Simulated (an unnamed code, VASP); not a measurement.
## BPO4 in two plane-wave programs

One calculation is typed for both programs; each brings its own data sets and cutoff. How far apart do they land? The cell is taken from a series of VASP runs on this material, whose earlier steps may have relaxed, scaled or displaced it; both programs get it as it stands.

Method: plane waves, with VASP 6.6.1 beside it; relaxation of cell and atoms at LDA, in the unnamed code.

## Step 1: Starting point

The structure is tetragonal, space group I-4 (No. 82). Conventional cell: a = 4.332 Å, b = 4.332 Å, c = 6.640 Å, α = 90.00°, β = 90.00°, γ = 90.00°. Nearest to P lie 4 O at 1.54 Å. Nearest to O lie 1 B at 1.44 Å and 1 P at 1.54 Å. Nearest to B lie 4 O at 1.44 Å. Farther neighbours and most contacts between anions are not listed.

## Step 2: unnamed code: relaxation of cell and atoms, LDA

The unnamed code runs on its default PAW (the set named soft_2) files.

The relaxed volume is the usual yardstick between codes: its relative difference is about their pressure difference at one cell divided by the bulk modulus.

The input, input.yaml:

```yaml
crystal:
  lattice:
    - [-2.166, 2.166, 3.32]
    - [2.166, -2.166, 3.32]
    - [2.166, 2.166, -3.32]
  atoms:
    - { symbol: P, position: [0.0, 0.0, 0.0] }
    - { symbol: O, position: [0.007, 0.609, 0.878] }
    - { symbol: O, position: [0.871, 0.993, 0.602] }
    - { symbol: O, position: [0.731, 0.129, 0.122] }
    - { symbol: O, position: [0.391, 0.269, 0.398] }
    - { symbol: B, position: [0.75, 0.25, 0.5] }
hamiltonian:
  xc: lda
  pseudopotentials: { kind: paw }
kpoints:
  mp_grid: { grid: [8, 8, 8] }
scf:
  occupations: { method: gaussian, width: 0.03 }
relax:
  f_tol: 0.01
  max_steps: 60
  cell: { stress_tol: 0.05 }
output:
  forces: true
  stress: true
```

Command:

```console
> dft run input.yaml --threads 4 --pin off --max-ram 9216MiB --backend cpu --events-out ev --progress --plain --runs-dir out
```

Numbers of over 12 decimals in the logs are rounded to 6 here.

The program printed:

```text
Engine: dft, aarch64-unknown-linux-gnu
Pseudopotentials: kind: paw
Pseudopotential: P, paw, valence charge 5, recommended cutoff 420 eV (normal), P.paw
Pseudopotential: O, paw, valence charge 6, recommended cutoff 420 eV (normal), O.paw
Pseudopotential: B, paw, valence charge 3, recommended cutoff 420 eV (normal), B.paw
Functional definition: SPW92
  exchange = slater_x
  correlation = pw_c
Crystal: 6 atoms, lattice volume = 62.304 Å³
Basis set: ecut = 420 eV, 1227 PW (Γ)
Bands: 22, of which v1, the nominal top of the filled ones, is band 16 counted from 1 (15 counted from 0)
Symmetry: 4 space group operations
Space group: I-4 (ITA 82), of the structure as read, at distance tolerance 4.0e-5 Å
k-points: 78 of 512 (time reversal used)
Non-local potential: P, projectors of the file, l = 0: 2, l = 1: 2, l = 2: 2
Non-local potential: O, projectors of the file, l = 0: 2, l = 1: 2, l = 2: 1
Non-local potential: B, projectors of the file, l = 0: 2, l = 1: 2, l = 2: 1
PAW form: soft (Blöchl's): semilocal exchange-correlation on the pseudo side does not see the compensation charge
PAW frozen core: P, regenerated for the run's functional, and the local potential with it (the file was generated under x = pbe(κ = 0.804, μ = 0.219515), c = pbe(β = 0.066725))
PAW frozen core: O, regenerated for the run's functional, and the local potential with it (the file was generated under x = pbe(κ = 0.804, μ = 0.219515), c = pbe(β = 0.066725))
PAW frozen core: B, regenerated for the run's functional, and the local potential with it (the file was generated under x = pbe(κ = 0.804, μ = 0.219515), c = pbe(β = 0.066725))
PAW one-centre angular grid: P, 110 points (default); XC on 64 Gauss nodes
PAW one-centre angular grid: O, 110 points (default); XC on 64 Gauss nodes
PAW one-centre angular grid: B, 110 points (default); XC on 64 Gauss nodes
Initial density: superposition of atomic densities (neutral atoms: chi_scale 0, normalization atom), corrected by the library's trained network
Initial wavefunctions: pseudopotential atomic-orbital guess
Functional: x = slater, c = lda
SCF iter   1: F=—  HF=-3101.024873 eV  |F-HF|=—  |Δ(HF+E_count)|=         —  Δρ=1.28e-2  dr2=8.23e-2  ethr=1.77e-3  ⟨swp⟩=7.5  Hψ=11045  notcnv=0
preconditioner: auto → none  [insulator: Δε(μ)=7.138 eV  Ē_g=17.760 eV  σ=0.030 eV  W_gap=1.00  n_scr=14 (ndim 8)  ℏωp=26.6 eV  f_vac=0.129  D(μ)=0.00/eV (n_scr^D=0)  ε∞_Penn≈3.2]
SCF iter   2: F=—  HF=-3101.002997 eV  |F-HF|=—  |Δ(HF+E_count)|=   2.19e-2  Δρ=5.41e-3  dr2=7.86e-3  ethr=2.57e-4  ⟨swp⟩=2.9  Hψ=3761  notcnv=0  defer=132
SCF iter   3: F=—  HF=-3101.000338 eV  |F-HF|=—  |Δ(HF+E_count)|=   2.66e-3  Δρ=1.76e-3  dr2=7.48e-4  ethr=2.46e-5  ⟨swp⟩=2.5  Hψ=2968  notcnv=0  defer=132
SCF iter   4: F=—  HF=-3101.000137 eV  |F-HF|=—  |Δ(HF+E_count)|=   2.01e-4  Δρ=3.31e-4  dr2=1.10e-4  ethr=2.34e-6  ⟨swp⟩=2.8  Hψ=2897  notcnv=0  defer=132
SCF iter   5: F=—  HF=-3101.000098 eV  |F-HF|=—  |Δ(HF+E_count)|=   3.93e-5  Δρ=9.00e-5  dr2=2.80e-6  ethr=3.43e-7  ⟨swp⟩=2.0  Hψ=2542  notcnv=0  defer=132
SCF iter   6: F=—  HF=-3101.000097 eV  |F-HF|=—  |Δ(HF+E_count)|=   5.56e-7  Δρ=2.09e-5  dr2=7.52e-8  ethr=3.13e-10  ⟨swp⟩=5.0  Hψ=8051  notcnv=0
SCF iter   7: F=-3101.000097 eV  HF=-3101.000097 eV  |F-HF|=3.69e-9  |Δ(HF+E_count)|=   6.24e-9  Δρ=3.39e-6  dr2=4.74e-9  ethr=2.35e-10  ⟨swp⟩=3.0  Hψ=6459  notcnv=0
SCF 1 converged in 7 iterations: F = -3101.000097 eV  dr2 = 4.74e-9
  greatest PAW one-centre occupation: 0.860 electrons in one spin orbital (limit 2), on the O atom at site 4 (counted from 0), in its partial waves of l = 0
relax step   1: F+E_penalty+E_count = -3101.00009738 eV  Δ(F+E_penalty+E_count) = +0.000e0 eV  max|allowed force component| = 9.979e-1 eV/Å  Δτ_max = 0.0000 Å  P = -1.178 GPa  Ω = 62.304 Å³  (7 SCF iters, dr2 threshold 1.00e-7 eV, accepted)
[... from here on, the SCF cycles and remarks between the steps are left out ...]
relax step   2: F+E_penalty+E_count = -3101.03973451 eV  Δ(F+E_penalty+E_count) = -3.964e-2 eV  max|allowed force component| = 5.343e-1 eV/Å  Δτ_max = 0.0108 Å  P = -1.133 GPa  Ω = 62.287 Å³  energy of the carried Pulay correction = +1.140e-4 eV  (5 SCF iters, dr2 threshold 6.00e-7 eV, accepted)
relax step   3: F+E_penalty+E_count = -3101.05789161 eV  Δ(F+E_penalty+E_count) = -1.816e-2 eV  max|allowed force component| = 9.204e-2 eV/Å  Δτ_max = 0.0128 Å  P = +0.197 GPa  Ω = 61.892 Å³  energy of the carried Pulay correction = +2.735e-3 eV  (5 SCF iters, dr2 threshold 6.00e-7 eV, accepted)
relax step   4: F+E_penalty+E_count = -3101.05899070 eV  Δ(F+E_penalty+E_count) = -1.099e-3 eV  max|allowed force component| = 7.335e-2 eV/Å  Δτ_max = 0.0028 Å  P = +0.064 GPa  Ω = 61.878 Å³  energy of the carried Pulay correction = +2.835e-3 eV  (4 SCF iters, dr2 threshold 5.29e-7 eV, accepted)
relax step   5: F+E_penalty+E_count = -3101.06145072 eV  Δ(F+E_penalty+E_count) = -2.460e-3 eV  max|allowed force component| = 1.011e-2 eV/Å  Δτ_max = 0.0066 Å  P = +0.089 GPa  Ω = 61.696 Å³  energy of the carried Pulay correction = +4.050e-3 eV  (5 SCF iters, dr2 threshold 3.36e-7 eV, accepted)
relax step   6: F+E_penalty+E_count = -3101.06164606 eV  Δ(F+E_penalty+E_count) = -1.953e-4 eV  max|allowed force component| = 9.140e-4 eV/Å  Δτ_max = 0.0013 Å  P = -0.001 GPa  Ω = 61.669 Å³  energy of the carried Pulay correction = +4.227e-3 eV  (4 SCF iters, dr2 threshold 2.74e-8 eV, accepted)
relax step   7: F+E_penalty+E_count = -3101.05758042 eV  Δ(F+E_penalty+E_count) = +4.066e-3 eV  max|allowed force component| = 1.078e-3 eV/Å  Δτ_max = 0.0000 Å  P = -0.106 GPa  Ω = 61.669 Å³  stress off target by 1.09e-1 GPa  SCF on the basis re-selected at this cell (its energy is not comparable with the rows above)  (6 SCF iters)
relax step   8: F+E_penalty+E_count = -3101.05823705 eV  Δ(F+E_penalty+E_count) = -6.566e-4 eV  max|allowed force component| = 6.066e-4 eV/Å  Δτ_max = 0.0016 Å  P = -0.000 GPa  Ω = 61.575 Å³  energy of the carried Pulay correction = +6.271e-4 eV  (4 SCF iters, dr2 threshold 2.99e-8 eV, accepted)
relax step   9: F+E_penalty+E_count = -3101.05763682 eV  Δ(F+E_penalty+E_count) = +6.002e-4 eV  max|allowed force component| = 6.099e-4 eV/Å  Δτ_max = 0.0000 Å  P = -0.009 GPa  Ω = 61.575 Å³  stress off target by 1.35e-2 GPa  SCF on the basis re-selected at this cell (its energy is not comparable with the rows above)  (4 SCF iters)
basis re-selected at this cell: Δ(F+E_penalty+E_count) = +6.002e-4 eV, ΔP = -0.009 GPa vs the last step (what re-selecting the basis moved, of the pressure what is left beyond the Pulay correction that the steps carried, after the strain that the cell walked since its last selection, with what the two solves' SCF thresholds leave and, on support functions, any second-order correction that the steps lacked; it is no m [...]
SCF converged after 4 iterations
Free energy (F): -3101.057637 eV
Harris-Foulkes:  -3101.057637 eV  (|F-HF|=2.46e-11)
Internal energy: -3101.057637 eV  (E = F + TS)
E sigma→0 (E₀):  -3101.057637 eV
Fermi energy:    6.533174 eV
--- Per-component energies (eV) ---
  E_band       = -144.440001
  E_kinetic    = 838.299167
  E_local      = -1965.407527  (includes V_loc(G=0)·N_el)
  E_nonlocal   = 244.545569
  E_hartree    = 687.834822
  E_xc         = -384.568194
  E_vxc        = -473.836966  (∫ρ·V_xc dr)
  E_paw        = -1205.485094  (= ΣΔE_a)
  E_vpaw       = -163.720398  (= ΣTr[D̂ρ^β])
  E_aug_tail   = 0.010399  (compensation charges beyond the density's cutoff)
  E_ewald      = -1316.837651
  E_core_change = 0.550872  (= ΣΔE_core)
  E_smearing   = -0.000000  (= −TS)
  E_closure    = 0.000000  (closes the sum)
  Σ components = -3101.057637   (vs F -3101.057637, Δ=0.00e0)
--- Forces (eV/Å), atoms counted from 1 ---
  atom   1  P      0.00000000    -0.00000000     0.00000000
  atom   2  O     -0.00051291     0.00013518    -0.00060995
  atom   3  O     -0.00013518    -0.00051291     0.00060995
  atom   4  O      0.00051291    -0.00013518    -0.00060995
  atom   5  O      0.00013518     0.00051291     0.00060995
  atom   6  B     -0.00000000     0.00000000     0.00000000
  max |Σ_I F_I| component: 6.94e-17 eV/Å
--- Stress (GPa, compression-positive) ---
       -0.013478       0.000000       0.000000
       -0.000000      -0.013478       0.000000
        0.000000       0.000000       0.000054
  P = ⅓ Tr σ = -0.0090 GPa (-0.090 kbar)
--- Relaxed structure (7 steps of the walk, 7 accepted, 2 SCFs on fresh bases) ---
  F+E_penalty+E_count = -3101.05763682 eV   max|allowed force component| = 6.099e-4 eV/Å   (the final SCF, on the basis selected at the relaxed cell)
  cell:  # Å, volume = 61.5753 Å³
    - [-2.156311, 2.156311, 3.310727]
    - [2.156311, -2.156311, 3.310727]
    - [2.156311, 2.156311, -3.310727]
  atoms:
    - { symbol: P, position: [-1.2658363008580305e-19, -1.0051305614753628e-19, 0] }
    - { symbol: O, position: [0.014680, 0.613233, 0.882005] }
    - { symbol: O, position: [0.867325, 0.985320, 0.598552] }
    - { symbol: O, position: [0.731227, 0.132675, 0.117995] }
    - { symbol: O, position: [0.386767, 0.268773, 0.401448] }
    - { symbol: B, position: [0.750000, 0.25, 0.500000] }
```

Run time: 22 s. Hardware: 4 threads of Arm Neoverse V1, shared host; peak memory 0.44 GiB; 86 s of CPU time.

[end of part 1 of 2]

[Lines on the potential files, build, host, timing and source positions are cut from VASP's logs without a mark.]

[Logs are printed without paths, hosts, clocks, repeated set-up lines and the standing remarks that a program may print on its own settings, such as how far it seeks lower states.]

[Hosts, paths, dates, database ids (printed as entryN), source tags and the programs' standing remarks are cut or masked in the printed files.]
